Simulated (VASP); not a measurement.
# Zn16Se17 (a cell with a defect) in VASP: single point with LDA

Aim: the single point of Zn16Se17 (a cell with a defect) with LDA.

Program: VASP 6.6.1. These are calculated values, not measurements. Logs are shortened: lines on timing, memory, paths and dates and some standing lists are left out, and cuts for length are marked.

**1. The cell of the first run**

The cell holds a defect, 33 atoms: a = 9.812 Å, b = 9.812 Å, c = 9.812 Å, α = 109.47°, β = 109.47°, γ = 109.47°.

**2. Single point, LDA, collinear spin**

Contents of INCAR:

```
SYSTEM = Zn16Se17
ALGO = Normal
EDIFF = 1E-6
ENCUT = 400
GGA_COMPAT = .False.
ISIF = 2
ISMEAR = -1
ISPIN = 2
LASPH = .True.
LCHARG = .False.
LORBIT = 11
LREAL = Auto
LWAVE = .False.
MAGMOM = 0 0 0 0 0 0.01 0 0 0 0.01 0 0 0 0 0 0 0.03 0 0 0.01 0.03 0 0.03 0.01 0 0.2 0.03 0.01 0 0 0 0.01 0.19
NBANDS = 173
NELECT = 293.0
NELM = 200
NUPDOWN = 1.0
PREC = Accurate
SIGMA = 0.01
```

Contents of KPOINTS:

```
Automatic mesh
0
Gamma
  1 1 1
  0.25 0.25 0.25
```

Contents of POSCAR:

```
Zn16Se17
1.0
   -5.6648850000      5.6648850000     -5.6648850000
    5.6648850000      5.6648850000      5.6648850000
    5.6648850000     -5.6648850000     -5.6648850000
Zn Se
16 17
Direct
    0.0108242422      0.0112946523      0.0109219079
    0.0076925331      0.2507019054      0.7562278161
   -0.0037792596      0.5039176003      0.5030150832
    0.0035921111      0.7509461003      0.2551045019
    0.2498037348     -0.0024979536      0.7431574192
    0.2222617259      0.2503290667      0.4971625630
    0.2503735079      0.4898684673      0.2503126859
    0.2552081880      0.7511117704      0.0038876717
    0.5113064206     -0.0333698011      0.5116547194
    0.4974850025      0.2510176463      0.2227037995
    0.5029880684      0.5038941654     -0.0041677017
    0.5033124914      0.7501586473      0.7546495386
    0.7427596790     -0.0024547309      0.2498649877
    0.7562163179      0.2506772569      0.0077129756
    0.7954811497      0.5346159233      0.7952183632
    0.7546363305      0.7503189194      0.5031961270
   -0.0114987142     -0.0055393804      0.2462613443
    0.0020522374      0.2506549480      0.0020653991
    0.0107637296      0.5006364121      0.7547580152
    0.0011435042      0.7507096391      0.5012344406
    0.2465526283     -0.0051633816     -0.0107697381
    0.2555898317      0.2505957932      0.7514398030
    0.2448783221      0.5064732750      0.5023754232
    0.2451863615      0.7341861477      0.2453171891
    0.5047710003      0.0006870647      0.7608840395
    0.3902857062      0.1034811717      0.3910506398
    0.5024092640      0.5068262239      0.2445553467
    0.5011524673      0.7507195948      0.0011182984
    0.7605360421      0.0008622921      0.5048823560
    0.7515000666      0.2507709980      0.2556939899
    0.7546512325      0.5004624096      0.0103273041
    0.7615820463      0.7668715717      0.7614851151
    0.5378473758      0.3972547089      0.5371509317
```

Potentials or basis: VASP PAW LDA potentials, release 64 (Zn, Se).

Started as:

```sh
cat potpaw_LDA.64/Zn/POTCAR potpaw_LDA.64/Se/POTCAR > POTCAR
mpirun -np 1 vasp_std > vasp.out
```

OUTCAR:

```text
SYSTEM = Zn16Se17
   EDIFF = 1E-6
   ENCUT = 400
   ISIF = 2
   ISMEAR = -1
   ISPIN = 2
   LASPH = .True.
   LORBIT = 11
   LREAL = Auto
   NELECT = 293.0
   NELM = 200
   NUPDOWN = 1.0
   PREC = Accurate

 ion  position               nearest neighbor table
   1  0.011  0.011  0.011-  18 2.41  32 2.43  17 2.44  21 2.44
   2  0.008  0.251  0.756-  18 2.43  19 2.45  29 2.45  22 2.45
   3  0.996  0.504  0.503-  20 2.41  23 2.43  19 2.44  30 2.44
   4  0.004  0.751  0.255-  20 2.42  31 2.43  24 2.46  17 2.47
   5  0.250  0.998  0.743-  20 2.41  21 2.43  25 2.44  22 2.44
   6  0.222  0.250  0.497-  22 2.40  17 2.43  23 2.43  26 2.76  33 2.77
   7  0.250  0.490  0.250-  18 2.41  24 2.43  27 2.44  23 2.44
   8  0.255  0.751  0.004-  28 2.42  19 2.43  24 2.46  21 2.47
   9  0.511  0.967  0.512-  25 2.38  29 2.38  26 2.41  24 2.52
  10  0.497  0.251  0.223-  30 2.40  27 2.43  21 2.43  33 2.76  26 2.77
  11  0.503  0.504  0.996-  28 2.41  27 2.43  31 2.44  22 2.44
  12  0.503  0.750  0.755-  28 2.42  25 2.43  32 2.46  23 2.47
  13  0.743  0.998  0.250-  28 2.41  17 2.43  29 2.44  30 2.44
  14  0.756  0.251  0.008-  18 2.43  25 2.45  31 2.45  30 2.45
  15  0.795  0.535  0.795-  19 2.38  31 2.38  33 2.41  32 2.52
  16  0.755  0.750  0.503-  20 2.42  29 2.43  32 2.46  27 2.47
[... 15 lines left out ...]
  32  0.762  0.767  0.761-   1 2.43  12 2.46  16 2.46  15 2.52
  33  0.538  0.397  0.537-  26 2.35  15 2.41  10 2.76   6 2.77

  LATTYP: Found a body centered cubic cell.
 ALAT       =    11.3297700000

  Lattice vectors:

 A1 = (  -5.6648850000,   5.6648850000,  -5.6648850000)
 A2 = (   5.6648850000,   5.6648850000,   5.6648850000)
 A3 = (   5.6648850000,  -5.6648850000,  -5.6648850000)

Analysis of symmetry for initial positions (statically):
=====================================================================
 Subroutine PRICEL returns:
 Original cell was already a primitive cell.

 Routine SETGRP: Setting up the symmetry group for a
 body centered cubic supercell.

 Subroutine GETGRP returns: Found  1 space group operations
 (whereof  1 operations were pure point group operations)
 out of a pool of 48 trial point group operations.

The static configuration has the point symmetry C_1 .

Analysis of symmetry for dynamics (positions and initial velocities):
=====================================================================
 Subroutine PRICEL returns:
 Original cell was already a primitive cell.

 Routine SETGRP: Setting up the symmetry group for a
 body centered cubic supercell.

 Subroutine GETGRP returns: Found  1 space group operations
 (whereof  1 operations were pure point group operations)
 out of a pool of 48 trial point group operations.

The dynamic configuration has the point symmetry C_1 .

Analysis of structural, dynamic, and magnetic symmetry:
=====================================================================
 Subroutine PRICEL returns:
 Original cell was already a primitive cell.

 Routine SETGRP: Setting up the symmetry group for a
 body centered cubic supercell.

 Subroutine GETGRP returns: Found  1 space group operations
 (whereof  1 operations were pure point group operations)
 out of a pool of 48 trial point group operations.

The overall configuration has the point symmetry C_1 .

 Subroutine INISYM returns: Found  1 space group operations
 (whereof  1 operations are pure point group operations),
 and found     1 'primitive' translations

----------------------------------------------------------------------------------------

                                     Primitive cell

  volume of cell :     727.1655

  direct lattice vectors                    reciprocal lattice vectors
    -5.664885000  5.664885000 -5.664885000     0.000000000  0.088263045 -0.088263045
     5.664885000  5.664885000  5.664885000     0.088263045  0.088263045  0.000000000
     5.664885000 -5.664885000 -5.664885000     0.088263045  0.000000000 -0.088263045

  length of vectors
     9.811868639  9.811868639  9.811868639     0.124822795  0.124822795  0.124822795

  position of ions in fractional coordinates (direct lattice)
     0.010824242  0.011294652  0.010921908
     0.007692533  0.250701905  0.756227816
     0.996220740  0.503917600  0.503015083
     0.003592111  0.750946100  0.255104502
     0.249803735  0.997502046  0.743157419
     0.222261726  0.250329067  0.497162563
[... 25 lines left out ...]
     0.761582046  0.766871572  0.761485115
     0.537847376  0.397254709  0.537150932

  ion indices of the primitive-cell ions
   primitive index   ion index
                 1           1
                 2           2
                 3           3
                 4           4
                 5           5
                 6           6
[... 25 lines left out ...]
                32          32
                33          33

----------------------------------------------------------------------------------------

 KPOINTS: Automatic mesh

Automatic generation of k-mesh.
 Grid dimensions read from file:
 generate k-points for:    1    1    1

 Generating k-lattice:

  Cartesian coordinates                     Fractional coordinates (reciprocal lattice)
     0.000000000  0.088263045 -0.088263045     1.000000000  0.000000000  0.000000000
     0.088263045  0.088263045  0.000000000     0.000000000  1.000000000  0.000000000
     0.088263045  0.000000000 -0.088263045     0.000000000  0.000000000  1.000000000

  Length of vectors
     0.124822795  0.124822795  0.124822795

  Shift w.r.t. Gamma in fractional coordinates (k-lattice)
     0.250000000  0.250000000  0.250000000

 Subroutine IBZKPT returns following result:
 ===========================================

 Found      1 irreducible k-points:

 Following reciprocal coordinates:
            Coordinates               Weight
  0.250000  0.250000  0.250000      2.000000
   k-points           NKPTS =      1   k-points in BZ     NKDIM =      1   number of bands    NBANDS=    173
   number of dos      NEDOS =    301   number of ions     NIONS =     33
   total plane-waves  NPLWV = 262144
   dimension x,y,z NGX =    64 NGY =   64 NGZ =   64
   dimension x,y,z NGXF=   128 NGYF=  128 NGZF=  128
   ions per type =              16  17
   NGX,Y,Z   is equivalent  to a cutoff of  10.84, 10.84, 10.84 a.u.
   NGXF,Y,Z  is equivalent  to a cutoff of  21.69, 21.69, 21.69 a.u.
 SYSTEM =  Zn16Se17
   PREC   = accura    normal or accurate (medium, high low for compatibility)
   ISTART =      0    job   : 0-new  1-cont  2-samecut
   ICHARG =      2    charge: 1-file 2-atom 10-const
   ISPIN  =      2    spin polarized calculation?
   LNONCOLLINEAR =      F non collinear calculations
   LSORBIT =      F    spin-orbit coupling
   LASPH  =      T    aspherical Exc in radial PAW
   ENCUT  =  400.0 eV  29.40 Ry    5.42 a.u.  16.00 16.00 16.00*2*pi/ulx,y,z
   NELM   =    200;   NELMIN=  2; NELMDL= -5     # of ELM steps
   EDIFF  = 0.1E-05   stopping-criterion for ELM
   LREAL  =      T    real-space projection
   EDIFFG = 0.1E-04   stopping-criterion for IOM
   NSW    =      0    number of steps for IOM
   IBRION =     -1    ionic relax: 0-MD 1-quasi-New 2-CG
   NFREE  =      0    steps in history (QN), initial steepest desc. (CG)
   ISIF   =      2    stress and relaxation
   ISYM   =      2    0-nonsym 1-usesym 2-fastsym
   POTIM  = 0.5000    time-step for ionic-motion
   TEBEG  =    0.0;   TEEND  =   0.0 temperature during run
   PSTRESS=    0.0 pullay stress
   NELECT =     293.0000    total number of electrons
   NUPDOWN=       1.0000    fix difference up-down
   EMIN   =  10.00;   EMAX   =-10.00  energy-range for DOS
   EFERMI =   0.00;   METHOD = LEGACY
   ISMEAR =    -1;   SIGMA  =   0.01  broadening in eV -4-tet -1-fermi 0-gaus
   EFERMI_NEDOS =   21; number of points for ismear=-14 and -15
   IALGO  =     38    algorithm
   IMIX   =      4    mixing-type and parameters
     AMIX     =   0.40;   BMIX     =  1.00
     AMIX_MAG =   1.60;   BMIX_MAG =  1.00
  volume/ion in A,a.u.               =      22.04       148.70
  Fermi-wavevector in a.u.,A,eV,Ry     =   1.209167  2.284994 19.892871  1.462085
  Thomas-Fermi vector in A             =   2.344753
   LORBIT       =     11    0 simple, 1 ext, 2 COOP (PROOUT), +10 PAW based schemes
   GGA     = CA    functional components
   LHFCALC =     F    Hartree Fock is set to
   AEXX    =    0.0000 exact exchange contribution
   IVDW    =     0    specifies the selected vdW correction
   LEPSILON=     F    determine dielectric tensor
   LRPA    =     F    only Hartree local field effects (RPA)
 spin polarized calculation
  energy-cutoff  :      400.00
  volume of cell :      727.17
 maximum number of plane-waves:     13172
 NGX is ok and might be reduce to    64
   NGX = 31   NGY = 31   NGZ = 31

 number of electron     292.9999973 magnetization       0.9999244

 Free energy of the ion-electron system (eV)
  ---------------------------------------------------
  ext. energy  EPLUGINS =         0.00000000
  ---------------------------------------------------
  free energy    TOTEN  =      -121.01555395 eV

  energy without entropy =     -121.01555270  energy(sigma->0) =     -121.01555332

 E-fermi :   1.7157     XC(G=0):  -9.8250

 val. band max:        1.5930793116   @ k =   0.2500   0.2500   0.2500
 cond. band min:       1.8383520622   @ k =   0.2500   0.2500   0.2500
 fundamental gap:      0.2452727506
 Fermi energy:         1.8728534418

 spin component 1

 k-point     1 :       0.2500    0.2500    0.2500
  band No.  band energies     occupation
      1     -12.6357      1.00000
      2     -11.2859      1.00000
      3     -11.2103      1.00000
      4     -11.2034      1.00000
      5     -10.9483      1.00000
      6     -10.7415      1.00000
[... 150 lines left out ...]
    157       5.3342      0.00000
    158       5.3557      0.00000
 Fermi energy:         1.7157157327

 spin component 2

 k-point     1 :       0.2500    0.2500    0.2500
  band No.  band energies     occupation
      1     -12.4601      1.00000
      2     -11.2591      1.00000
      3     -11.1993      1.00000
      4     -11.1960      1.00000
      5     -10.9280      1.00000
      6     -10.7090      1.00000
[... 150 lines left out ...]
    157       5.3429      0.00000
    158       5.3628      0.00000
 [bands above 158 left out]

------------------------ aborting loop because EDIFF is reached ----------------------------------------

  FORCE on cell =-STRESS in cart. coord.  units (eV):
  Direction    XX          YY          ZZ          XY          YZ          ZX
  --------------------------------------------------------------------------------------
  -------------------------------------------------------------------------------------
  Total      -12.1477512    -12.0640828     -9.9867298      1.3927344      0.0151681      0.0118726
  in kB      -26.7653659    -26.5810179    -22.0039473      3.0686376      0.0334201      0.0261592
  external PRESSURE =     -25.1167770 kB  Pullay stress =       0.0000000 kB

 VOLUME and BASIS-vectors are now :
 -----------------------------------------------------------------------------
  energy-cutoff  :      400.00
  volume of cell :      727.17
      direct lattice vectors                 reciprocal lattice vectors
    -5.664885000  5.664885000 -5.664885000     0.000000000  0.088263045 -0.088263045
     5.664885000  5.664885000  5.664885000     0.088263045  0.088263045  0.000000000
     5.664885000 -5.664885000 -5.664885000     0.088263045  0.000000000 -0.088263045

 POSITION                                       TOTAL-FORCE (eV/Angst)
 -----------------------------------------------------------------------------------
      0.06454      0.06343     -0.05921        -0.014004     -0.013071      0.045237
      5.66056     -2.82017     -2.90732        -0.003566      0.000763     -0.000967
      0.06068      5.64859     -5.63836        -0.009783      0.016137     -0.012672
      5.67881      2.82923      2.78854        -0.013816     -0.036430      0.005202
      8.44553      2.85594      0.02572         0.009275     -0.017602     -0.010408
      2.97537     -0.13920     -2.65737        -0.015347      0.015973     -0.024192
[... 25 lines left out ...]
      4.34369      4.34479     -4.28376        -0.030970     -0.033403      0.006364
      2.24646      2.25435     -3.83934         0.005047      0.008822     -0.055538
 -----------------------------------------------------------------------------------
    total drift:                                0.004797      0.001991     -0.045545

  FREE ENERGIE OF THE ION-ELECTRON SYSTEM (eV)
  ---------------------------------------------------
  free  energy   TOTEN  =      -121.0155539478 eV

  energy  without entropy=     -121.0155526957  energy(sigma->0) =     -121.01555332

 total charge

# of ion       s       p       d       tot
------------------------------------------
    1        0.550   0.469   9.784  10.803
    2        0.538   0.457   9.785  10.781
    3        0.544   0.473   9.785  10.802
    4        0.541   0.456   9.784  10.782
    5        0.544   0.473   9.785  10.802
    6        0.547   0.435   9.783  10.765
[... 25 lines left out ...]
   32        1.446   2.398   0.032   3.877
   33        1.507   2.248   0.056   3.810
--------------------------------------------------
tot         33.340  48.169 157.146 238.655

 magnetization (x)

# of ion       s       p       d       tot
------------------------------------------
    1       -0.000   0.000   0.001   0.000
    2       -0.000   0.001   0.000   0.001
    3        0.001   0.002   0.001   0.005
    4        0.001   0.001   0.001   0.002
    5        0.001   0.002   0.001   0.005
    6       -0.001  -0.002   0.014   0.011
[... 25 lines left out ...]
   32       -0.000   0.005   0.000   0.005
   33        0.003   0.203   0.001   0.208
--------------------------------------------------
tot          0.019   0.559   0.054   0.632
```

Run time: 5.1 min. Hardware: 1 thread of Intel Xeon Platinum 8375C at 2.90GHz (Ice Lake), shared host; peak memory 0.51 GiB.

What came out:

```
Free energy                                           : -121.0156 eV
Largest force                                         : 0.110 eV/Å
Net moment                                            : 1.00 μB per cell
Site moments                                          : Zn +0.00, +0.01 (each value once); Se +0.03, -0.00, +0.00, +0.01, +0.21 (each value once) μB
Valence electrons inside the program's atomic spheres : Zn 10.80, 10.78, 10.77, 10.83, 10.82 (each value once); Se 3.88, 3.90, 3.89, 3.81 (each value once)
```

Forces on the atoms (eV/Å):
```
Zn  -0.014 -0.013  0.045
Zn  -0.004  0.001 -0.001
Zn  -0.010  0.016 -0.013
Zn  -0.014 -0.036  0.005
Zn   0.009 -0.018 -0.010
Zn  -0.015  0.016 -0.024
Zn   0.013  0.013  0.050
Zn  -0.036 -0.014  0.005
Zn   0.018  0.019  0.106
Zn   0.016 -0.013 -0.024
Zn   0.016 -0.011 -0.013
Zn   0.036  0.012  0.003
Zn  -0.017  0.010 -0.011
Zn   0.001 -0.004  0.000
Zn  -0.020 -0.020  0.106
Zn   0.013  0.037  0.003
Se   0.015  0.044 -0.023
Se  -0.002 -0.001 -0.043
Se   0.070  0.001 -0.004
Se   0.001  0.002 -0.021
Se   0.044  0.018 -0.020
Se   0.009 -0.006  0.040
Se  -0.044 -0.013 -0.027
Se   0.039  0.036  0.007
Se  -0.073 -0.005 -0.003
Se  -0.005 -0.009 -0.060
Se  -0.011 -0.048 -0.029
Se   0.002  0.001 -0.023
Se  -0.005 -0.068 -0.002
Se  -0.007  0.008  0.040
Se   0.002  0.069 -0.009
Se  -0.031 -0.033  0.006
Se   0.005  0.009 -0.056
```

Caveat: the k points lie up to 0.78 Å⁻¹ apart; the cell carries a net charge on a neutralising background, which shifts energy and pressure; the cell is charged against a uniform background, so pressure and absolute levels hang on convention; the total moment is fixed, so each spin has its own Fermi level.
